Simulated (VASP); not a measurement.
# NaZn15HO16 (a cell with a defect) in VASP: further runs

The runs below take NaZn15HO16 (a cell with a defect) through single point, with HSE06.

Everything below comes from runs of VASP 6.6.1. Logs are shortened: lines on timing, memory, paths and dates and some standing lists are left out, and cuts for length are marked.

**1. The cell of the first run**

The cell holds a defect, 33 atoms: a = 6.559 Å, b = 6.559 Å, c = 10.587 Å, α = 90.00°, β = 90.00°, γ = 120.00°.

**2. Single point, HSE06**

Contents of POSCAR:

```
NaZn15HO16
1.0
    6.5590399500      0.0000000000      0.0000000000
   -3.2795199700      5.6802952200      0.0000000000
    0.0000000000      0.0000000000     10.5865020900
Zn O Na H
15 16 1 1
Direct
    0.1640711560      0.3279796660      0.2520475950
    0.3359808000      0.1674788970      0.0003588290
    0.1518976480      0.3034006530      0.7507406950
    0.3284161190      0.1637453580      0.4901890030
    0.1641264030      0.8351157160      0.2521463360
    0.3326874740      0.6658968090      0.0135300700
    0.1517373300      0.8477705900      0.7505305630
    0.6664527980      0.3327875350      0.2493227060
    0.8313631150      0.1673515530      0.0003352740
    0.6666127680      0.3328931510      0.7464592160
    0.8357106190      0.1640791540      0.4900285900
    0.6711000030      0.8350783140      0.2521888950
    0.8313999910      0.6631972220      0.0003032320
    0.6970139190      0.8481803670      0.7502562910
    0.8356747890      0.6709498240      0.4900583870
    0.3354878980      0.1672076900      0.1839043670
    0.1571472330      0.3138027840      0.4329273930
    0.3335541420      0.1664683470      0.6838499040
    0.1676539360      0.3351973070      0.9370880000
    0.3332641700      0.6661611090      0.1933248380
    0.1571496760      0.8423226650      0.4330347310
    0.3337214890      0.6665753960      0.7293498060
    0.1677103560      0.8315143050      0.9369447640
    0.8320490760      0.1672693680      0.1839079350
    0.6665750770      0.3328906690      0.4363632490
    0.8334357690      0.1668015460      0.6837820410
    0.6664652910      0.3328189170      0.9325565450
    0.8320628800      0.6639337490      0.1838905560
    0.6857164890      0.8425139710      0.4330999990
    0.8332571420      0.6658505350      0.6837446750
    0.6638287590      0.8315018060      0.9367388580
    0.3333082520      0.6660548800      0.5035491080
    0.3348545400      0.6674907280      0.8064775040
```

Contents of INCAR.step1:

```
  ALGO = Normal
  EDIFF = 1E-5
  ENCUT = 520
  GGA = PE
  ISIF = 2
  ISMEAR = -1
  LASPH = True
  LCHARG = False
  LREAL = Auto
  LUSENCCL = False
  LWAVE = True
  NBANDS = 164
  NELM = 80
  PREC = Accurate
  SIGMA = 0.01
```

Contents of INCAR.step2:

```
  ALGO = Normal
  EDIFF = 1E-6
  ENCUT = 520
  GGA = PE
  HFSCREEN = 0.2079
  ISIF = 2
  ISMEAR = -1
  ISTART = 1
  LASPH = True
  LCHARG = False
  LHFCALC = True
  LREAL = Auto
  LUSENCCL = False
  LWAVE = False
  NBANDS = 164
  NELM = 80
  PREC = Accurate
  PRECFOCK = Fast
  SIGMA = 0.01
```

Contents of KPOINTS:

```
k-points
0
Gamma
  1 1 1
```

Potentials or basis: VASP PAW PBE potentials, release 64 (Zn, O, Na_pv, H).

The run is started by

```sh
cat potpaw_PBE.64/Zn/POTCAR potpaw_PBE.64/O/POTCAR potpaw_PBE.64/Na_pv/POTCAR potpaw_PBE.64/H/POTCAR > POTCAR
cp INCAR.step1 INCAR
mpirun -np 1 vasp_gam > vasp.out
cp INCAR.step2 INCAR
mpirun -np 1 vasp_gam > vasp.out
```

OUTCAR:

```text
EDIFF = 1E-6
   ENCUT = 520
   GGA = PE
   HFSCREEN = 0.2079
   ISIF = 2
   ISMEAR = -1
   ISTART = 1
   LASPH = True
   LHFCALC = True
   LREAL = Auto
   NELM = 80
   PREC = Accurate
   PRECFOCK = Fast

 ion  position               nearest neighbor table
   1  0.164  0.328  0.252-  17 1.92  20 2.02  24 2.02  16 2.02
   2  0.336  0.167  0.000-  16 1.94  27 2.01  19 2.02  23 2.02
   3  0.152  0.303  0.751-  26 1.95  18 1.95  19 1.98  22 2.08  14 2.98   7 2.99
   4  0.328  0.164  0.490-  17 1.92  21 1.92  25 2.00  18 2.05
   5  0.164  0.835  0.252-  21 1.92  20 2.02  28 2.02  16 2.02
   6  0.333  0.666  0.014-  20 1.90  19 2.05  23 2.05  31 2.05
   7  0.152  0.848  0.751-  30 1.95  18 1.95  23 1.98  22 2.08  14 2.98   3 2.99
   8  0.666  0.333  0.249-  25 1.98  16 2.00  24 2.00  28 2.00
   9  0.831  0.167  0.000-  24 1.94  27 2.01  31 2.02  19 2.02
  10  0.667  0.333  0.746-  27 1.97  26 2.00  30 2.00  18 2.00
  11  0.836  0.164  0.490-  17 1.92  29 1.92  25 2.00  26 2.05
  12  0.671  0.835  0.252-  29 1.92  20 2.02  28 2.02  24 2.02
  13  0.831  0.663  0.000-  28 1.94  27 2.01  31 2.02  23 2.02
  14  0.697  0.848  0.750-  30 1.95  26 1.95  31 1.98  22 2.08   7 2.98   3 2.98
  15  0.836  0.671  0.490-  21 1.92  29 1.92  25 2.00  30 2.05
  16  0.335  0.167  0.184-   2 1.94   8 2.00   5 2.02   1 2.02
  17  0.157  0.314  0.433-   1 1.92   4 1.92  11 1.92  32 2.14
  18  0.334  0.166  0.684-   7 1.95   3 1.95  10 2.00   4 2.05
  19  0.168  0.335  0.937-   3 1.98   2 2.02   9 2.02   6 2.05
  20  0.333  0.666  0.193-   6 1.90  12 2.02   5 2.02   1 2.02
[... 9 lines left out ...]
  30  0.833  0.666  0.684-  14 1.95   7 1.95  10 2.00  15 2.05
  31  0.664  0.832  0.937-  14 1.98   9 2.02  13 2.02   6 2.05
  32  0.333  0.666  0.504-  17 2.14  29 2.14  21 2.14
  33  0.335  0.667  0.806-  22 0.82

  LATTYP: Found a hexagonal cell.
 ALAT       =     6.5590399500
 C/A-ratio  =     1.6140322625

  Lattice vectors:

 A1 = (   6.5590399500,   0.0000000000,   0.0000000000)
 A2 = (  -3.2795199700,   5.6802952200,   0.0000000000)
 A3 = (   0.0000000000,   0.0000000000,  10.5865020900)

Analysis of symmetry for initial positions (statically):
=====================================================================
 Subroutine PRICEL returns:
 Original cell was already a primitive cell.

 Routine SETGRP: Setting up the symmetry group for a
 hexagonal supercell.

 Subroutine GETGRP returns: Found  1 space group operations
 (whereof  1 operations were pure point group operations)
 out of a pool of 24 trial point group operations.

The static configuration has the point symmetry C_1 .

Analysis of symmetry for dynamics (positions and initial velocities):
=====================================================================
 Subroutine PRICEL returns:
 Original cell was already a primitive cell.

 Routine SETGRP: Setting up the symmetry group for a
 hexagonal supercell.

 Subroutine GETGRP returns: Found  1 space group operations
 (whereof  1 operations were pure point group operations)
 out of a pool of 24 trial point group operations.

The dynamic configuration has the point symmetry C_1 .

 Subroutine INISYM returns: Found  1 space group operations
 (whereof  1 operations are pure point group operations),
 and found     1 'primitive' translations

----------------------------------------------------------------------------------------

                                     Primitive cell

  volume of cell :     394.4243

  direct lattice vectors                    reciprocal lattice vectors
     6.559039950  0.000000000  0.000000000     0.152461337  0.088023594 -0.000000000
    -3.279519970  5.680295220  0.000000000     0.000000000  0.176047188  0.000000000
     0.000000000  0.000000000 10.586502090     0.000000000 -0.000000000  0.094459907

  length of vectors
     6.559039950  6.559039947 10.586502090     0.176047188  0.176047188  0.094459907

  position of ions in fractional coordinates (direct lattice)
     0.164071156  0.327979666  0.252047595
     0.335980800  0.167478897  0.000358829
     0.151897648  0.303400653  0.750740695
     0.328416119  0.163745358  0.490189003
     0.164126403  0.835115716  0.252146336
     0.332687474  0.665896809  0.013530070
[... 25 lines left out ...]
     0.333308252  0.666054880  0.503549108
     0.334854540  0.667490728  0.806477504

  ion indices of the primitive-cell ions
   primitive index   ion index
                 1           1
                 2           2
                 3           3
                 4           4
                 5           5
                 6           6
[... 25 lines left out ...]
                32          32
                33          33

----------------------------------------------------------------------------------------

 KPOINTS: k-points

Automatic generation of k-mesh.
 Grid dimensions read from file:
 generate k-points for:    1    1    1

 Generating k-lattice:

  Cartesian coordinates                     Fractional coordinates (reciprocal lattice)
     0.152461337  0.088023594 -0.000000000     1.000000000 -0.000000000  0.000000000
     0.000000000  0.176047188  0.000000000     0.000000000  1.000000000  0.000000000
     0.000000000 -0.000000000  0.094459907     0.000000000  0.000000000  1.000000000

  Length of vectors
     0.176047188  0.176047188  0.094459907

  Shift w.r.t. Gamma in fractional coordinates (k-lattice)
     0.000000000  0.000000000  0.000000000

 Subroutine IBZKPT returns following result:
 ===========================================

 Found      1 irreducible k-points:

 Following reciprocal coordinates:
            Coordinates               Weight
  0.000000  0.000000  0.000000      1.000000
   k-points           NKPTS =      1   k-points in BZ     NKDIM =      1   number of bands    NBANDS=    164
   number of dos      NEDOS =    301   number of ions     NIONS =     33
   total plane-waves  NPLWV = 200000
   dimension x,y,z NGX =    50 NGY =   50 NGZ =   80
   dimension x,y,z NGXF=   100 NGYF=  100 NGZF=  160
   ions per type =              15  16   1   1
   NGX,Y,Z   is equivalent  to a cutoff of  12.67, 12.67, 12.56 a.u.
   NGXF,Y,Z  is equivalent  to a cutoff of  25.35, 25.35, 25.13 a.u.
 SYSTEM =  unknown system
   PREC   = accura    normal or accurate (medium, high low for compatibility)
   ISTART =      1    job   : 0-new  1-cont  2-samecut
   ICHARG =      0    charge: 1-file 2-atom 10-const
   ISPIN  =      1    spin polarized calculation?
   LNONCOLLINEAR =      F non collinear calculations
   LSORBIT =      F    spin-orbit coupling
   LASPH  =      T    aspherical Exc in radial PAW
   ENCUT  =  520.0 eV  38.22 Ry    6.18 a.u.  12.20 12.20 19.68*2*pi/ulx,y,z
   NELM   =     80;   NELMIN=  2; NELMDL=  0     # of ELM steps
   EDIFF  = 0.1E-05   stopping-criterion for ELM
   LREAL  =      T    real-space projection
   EDIFFG = 0.1E-04   stopping-criterion for IOM
   NSW    =      0    number of steps for IOM
   IBRION =     -1    ionic relax: 0-MD 1-quasi-New 2-CG
   NFREE  =      0    steps in history (QN), initial steepest desc. (CG)
   ISIF   =      2    stress and relaxation
   ISYM   =      3    0-nonsym 1-usesym 2-fastsym
   POTIM  = 0.5000    time-step for ionic-motion
   TEBEG  =    0.0;   TEEND  =   0.0 temperature during run
   PSTRESS=    0.0 pullay stress
   NELECT =     284.0000    total number of electrons
   NUPDOWN=      -1.0000    fix difference up-down
   EMIN   =  10.00;   EMAX   =-10.00  energy-range for DOS
   EFERMI =   0.00;   METHOD = LEGACY
   ISMEAR =    -1;   SIGMA  =   0.01  broadening in eV -4-tet -1-fermi 0-gaus
   EFERMI_NEDOS =   21; number of points for ismear=-14 and -15
   IALGO  =     38    algorithm
   IMIX   =      1    mixing-type and parameters
     AMIX     =   0.40;   BMIX     =  1.00
     AMIX_MAG =   1.60;   BMIX_MAG =  1.00
  volume/ion in A,a.u.               =      11.95        80.66
  Fermi-wavevector in a.u.,A,eV,Ry     =   1.467325  2.772843 29.293933  2.153043
  Thomas-Fermi vector in A             =   2.582956
   LORBIT       =      0    0 simple, 1 ext, 2 COOP (PROOUT), +10 PAW based schemes
   GGA     = PE    functional components
   LHFCALC =     T    Hartree Fock is set to
   PRECFOCK=fast      Normal, Fast or Accurate (Low or Medium for compatibility)
   ENCUT4O =  -1.0   cutoff for four orbital integrals eV
   NKREDX  =     1    reduce k-point grid by
   NKREDY  =     1    reduce k-point grid by
   NKREDZ  =     1    reduce k-point grid by
   AEXX    =    0.2500 exact exchange contribution
   HFSCREEN=    0.2079 screening length (either q_TF or 0.3 A-1)
   HFSCREENC=   0.2079 screening length for correlation (either q_TF or 0.3 A-1)
   ENCUTFOCK=  -1.0 apply spherical cutoff to Coloumb kernel
   IVDW    =     0    specifies the selected vdW correction
   LEPSILON=     F    determine dielectric tensor
   LRPA    =     F    only Hartree local field effects (RPA)
 non-spin polarized calculation
  energy-cutoff  :      520.00
  volume of cell :      394.42
 maximum number of plane-waves:      5306
 NGX is ok and might be reduce to    50
  NGX = 28; NGY = 28; NGZ = 42

 number of electron     284.0000095 magnetization

 Free energy of the ion-electron system (eV)
  ---------------------------------------------------
  ext. energy  EPLUGINS =         0.00000000
  ---------------------------------------------------
  free energy    TOTEN  =      -180.59563984 eV

  energy without entropy =     -180.59563984  energy(sigma->0) =     -180.59563984

 E-fermi :   0.4578     XC(G=0):  -8.6651

 val. band max:        0.1711872924   @ k =   0.0000   0.0000   0.0000
 cond. band min:       2.3511274413   @ k =   0.0000   0.0000   0.0000
 fundamental gap:      2.1799401489
 Fermi energy:         0.4578172008

 k-point     1 :       0.0000    0.0000    0.0000
  band No.  band energies     occupation
      1     -23.3456      2.00000
      2     -23.0028      2.00000
      3     -23.0028      2.00000
      4     -22.9464      2.00000
      5     -19.4485      2.00000
      6     -19.1246      2.00000
[... 146 lines left out ...]
    153       7.7293      0.00000
    154       7.7306      0.00000
 [bands above 154 left out]

------------------------ aborting loop because EDIFF is reached ----------------------------------------

  FORCE on cell =-STRESS in cart. coord.  units (eV):
  Direction    XX          YY          ZZ          XY          YZ          ZX
  --------------------------------------------------------------------------------------
  -------------------------------------------------------------------------------------
  Total        6.9165133      6.8838675      7.6535036      0.0001229      0.0727207      0.0628851
  in kB       28.0953293     27.9627198     31.0890322      0.0004992      0.2953961      0.2554436
  external PRESSURE =      29.0490271 kB  Pullay stress =       0.0000000 kB

 VOLUME and BASIS-vectors are now :
 -----------------------------------------------------------------------------
  energy-cutoff  :      520.00
  volume of cell :      394.42
      direct lattice vectors                 reciprocal lattice vectors
     6.559039950  0.000000000  0.000000000     0.152461337  0.088023594 -0.000000000
    -3.279519970  5.680295220  0.000000000     0.000000000  0.176047188  0.000000000
     0.000000000  0.000000000 10.586502090     0.000000000 -0.000000000  0.094459907

 POSITION                                       TOTAL-FORCE (eV/Angst)
 -----------------------------------------------------------------------------------
      0.00053      1.86302      2.66830         0.003954      0.008180     -0.029344
      1.65446      0.95133      0.00380        -0.006891     -0.004477     -0.020287
      0.00129      1.72341      7.94772         0.000785     -0.104515      0.010840
      1.61709      0.93012      5.18939         0.024234      0.014800      0.016171
     -1.66227      4.74370      2.66935         0.006772     -0.001878     -0.031244
     -0.00171      3.78249      0.14324         0.008276      0.004258     -0.226833
[... 25 lines left out ...]
      0.00184      3.78339      5.33082        -0.001703      0.002656      0.041926
      0.00728      3.79154      8.53778         0.070513      0.081743     13.711483
 -----------------------------------------------------------------------------------
    total drift:                               -0.003122      0.003716     -0.012038

  FREE ENERGIE OF THE ION-ELECTRON SYSTEM (eV)
  ---------------------------------------------------
  free  energy   TOTEN  =      -180.5956398446 eV

  energy  without entropy=     -180.5956398446  energy(sigma->0) =     -180.59563984
```

Wall time 3.4 min (1 × NVIDIA H100 80GB with 1 thread of Intel Xeon Platinum 8481C at 2.70GHz (Sapphire Rapids), shared host); peak memory 1.4 GiB.

Results:

```
Free energy            : -180.5956 eV
Pressure               : 2.9 GPa
Largest force          : 13.712 eV/Å
Band gap on the k mesh : 2.18 eV
```

Forces in eV/Å, atoms in the order of the input:
```
Zn    0.004   0.008  -0.029
Zn   -0.007  -0.004  -0.020
Zn    0.001  -0.105   0.011
Zn    0.024   0.015   0.016
Zn    0.007  -0.002  -0.031
Zn    0.008   0.004  -0.227
Zn   -0.092   0.056   0.015
Zn    0.002   0.002  -0.007
Zn    0.013  -0.004  -0.020
Zn   -0.002   0.000   0.014
Zn   -0.018   0.010   0.023
Zn   -0.002   0.001  -0.030
Zn    0.005   0.014  -0.019
Zn    0.097   0.055   0.019
Zn    0.000  -0.026   0.020
O    -0.011  -0.006   0.022
O    -0.003   0.058   0.030
O     0.031   0.017  -0.037
O    -0.002   0.010  -0.047
O    -0.005  -0.001   0.064
O     0.051  -0.029   0.028
O    -0.077  -0.089 -13.450
O     0.004  -0.007  -0.048
O     0.006  -0.009   0.020
O    -0.004  -0.001   0.024
O    -0.031   0.016  -0.041
O    -0.003  -0.003  -0.012
O    -0.001   0.006   0.021
O    -0.051  -0.029   0.027
O    -0.002  -0.037  -0.039
O    -0.013  -0.007  -0.051
Na   -0.002   0.003   0.042
H     0.071   0.082  13.711
```

Caveat: the k points lie up to 1.11 Å⁻¹ apart; the PAW data sets were made with another functional, which shifts forces and pressure a little.

**3. Single point, HSE06**

Edit POSCAR of step 2 so:

```diff
@@ -29,3 +29,3 @@
     0.1571496760      0.8423226650      0.4330347310
-    0.3337214890      0.6665753960      0.7293498060
+    0.3336993070      0.6665574830      0.7277763550
     0.1677103560      0.8315143050      0.9369447640
@@ -40,2 +40,2 @@
     0.3333082520      0.6660548800      0.5035491080
-    0.3348545400      0.6674907280      0.8064775040
+    0.3351644290      0.6677418390      0.8324037990
```

Contents of INCAR.step1:

```
SYSTEM = NaZn15HO16
ALGO     = Normal         ! electronic algorithm
EDIFF    = 1E-5           ! SCF threshold, eV
ENCUT    = 520            ! plane-wave cutoff, eV
GGA      = PE             ! functional
ISIF     = 2              ! what is computed and relaxed
ISMEAR   = -1             ! smearing method
LASPH    = .True.         ! aspherical terms in the spheres
LCHARG   = .False.        ! write CHGCAR
LREAL    = Auto         
LUSENCCL = .False.      
LWAVE    = .True.         ! write WAVECAR
NBANDS   = 164            ! bands
NELM     = 60             ! most SCF steps
PREC     = Accurate       ! precision mode
SIGMA    = 0.01           ! smearing width, eV
```

Contents of INCAR.step2:

```
SYSTEM = NaZn15HO16
ALGO     = Normal         ! electronic algorithm
EDIFF    = 1E-6           ! SCF threshold, eV
ENCUT    = 520            ! plane-wave cutoff, eV
GGA      = PE             ! functional
HFSCREEN = 0.2079         ! screening, 1/A
ISIF     = 2              ! what is computed and relaxed
ISMEAR   = -1             ! smearing method
ISTART   = 1            
LASPH    = .True.         ! aspherical terms in the spheres
LCHARG   = .False.        ! write CHGCAR
LHFCALC  = .True.         ! exact exchange
LREAL    = Auto         
LUSENCCL = .False.      
LWAVE    = .False.        ! write WAVECAR
NBANDS   = 164            ! bands
NELM     = 60             ! most SCF steps
PREC     = Accurate       ! precision mode
PRECFOCK = Fast         
SIGMA    = 0.01           ! smearing width, eV
```

Contents of KPOINTS:

```
k-points
0
Gamma
  1 1 1
  0 0 0
```

Potentials or basis: VASP PAW PBE potentials, release 64 (Zn, O, Na_pv, H).

The run is started by

```sh
cat potpaw_PBE.64/Zn/POTCAR potpaw_PBE.64/O/POTCAR potpaw_PBE.64/Na_pv/POTCAR potpaw_PBE.64/H/POTCAR > POTCAR
cp INCAR.step1 INCAR
mpirun -np 1 vasp_gam > vasp.out
cp INCAR.step2 INCAR
mpirun -np 1 vasp_gam > vasp.out
```

Run time: 2.8 min. Hardware: 1 × NVIDIA H100 80GB with 1 thread of Intel Xeon Platinum 8481C at 2.70GHz (Sapphire Rapids), shared host; peak memory 1.4 GiB.

The run converged. Its results:

- Free energy: -181.0701 eV
- Pressure: 0.8 GPa
- Largest force: 4.345 eV/Å
- Band gap on the k mesh: 2.13 eV

Forces on the atoms (eV/Å):
```
Zn   0.004 -0.003  0.002
Zn   0.026  0.016  0.003
Zn   0.001  0.161 -0.063
Zn   0.023  0.014  0.044
Zn  -0.003  0.004  0.000
Zn   0.003 -0.001  0.213
Zn   0.140 -0.077 -0.060
Zn   0.002  0.002  0.018
Zn  -0.020  0.019  0.005
Zn  -0.002  0.000 -0.037
Zn  -0.017  0.010  0.050
Zn   0.008  0.007  0.002
Zn   0.007 -0.027  0.006
Zn  -0.137 -0.080 -0.059
Zn   0.000 -0.025  0.047
O   -0.011 -0.006  0.003
O   -0.003  0.056 -0.001
O    0.035  0.019 -0.029
O   -0.002  0.043  0.053
O   -0.005  0.000 -0.008
O    0.049 -0.028 -0.002
O    0.018  0.020  4.066
O    0.034 -0.023  0.051
O    0.005 -0.009  0.001
O   -0.004 -0.001  0.003
O   -0.035  0.018 -0.033
O   -0.003 -0.003  0.024
O   -0.002  0.007  0.001
O   -0.049 -0.028 -0.004
O   -0.002 -0.042 -0.031
O   -0.048 -0.026  0.047
Na  -0.002  0.003  0.032
H   -0.014 -0.017 -4.345
```

Stress tensor (GPa, compression positive):
```
 2.59  0.00 -0.01
 0.00  2.59 -0.01
-0.01 -0.01 -2.64
```

Levels at points of the mesh, in eV from the valence-band top:
```tsv
k point	band 140	band 141	band 142	band 143	band 144	band 145
(0.00, 0.00, 0.00)	-0.32	0.00	0.00	2.13	4.78	4.97
```

Caveat: the k points lie up to 1.11 Å⁻¹ apart; the PAW data sets were made with another functional, which shifts forces and pressure a little.

(Continued in part 2 of 2.)
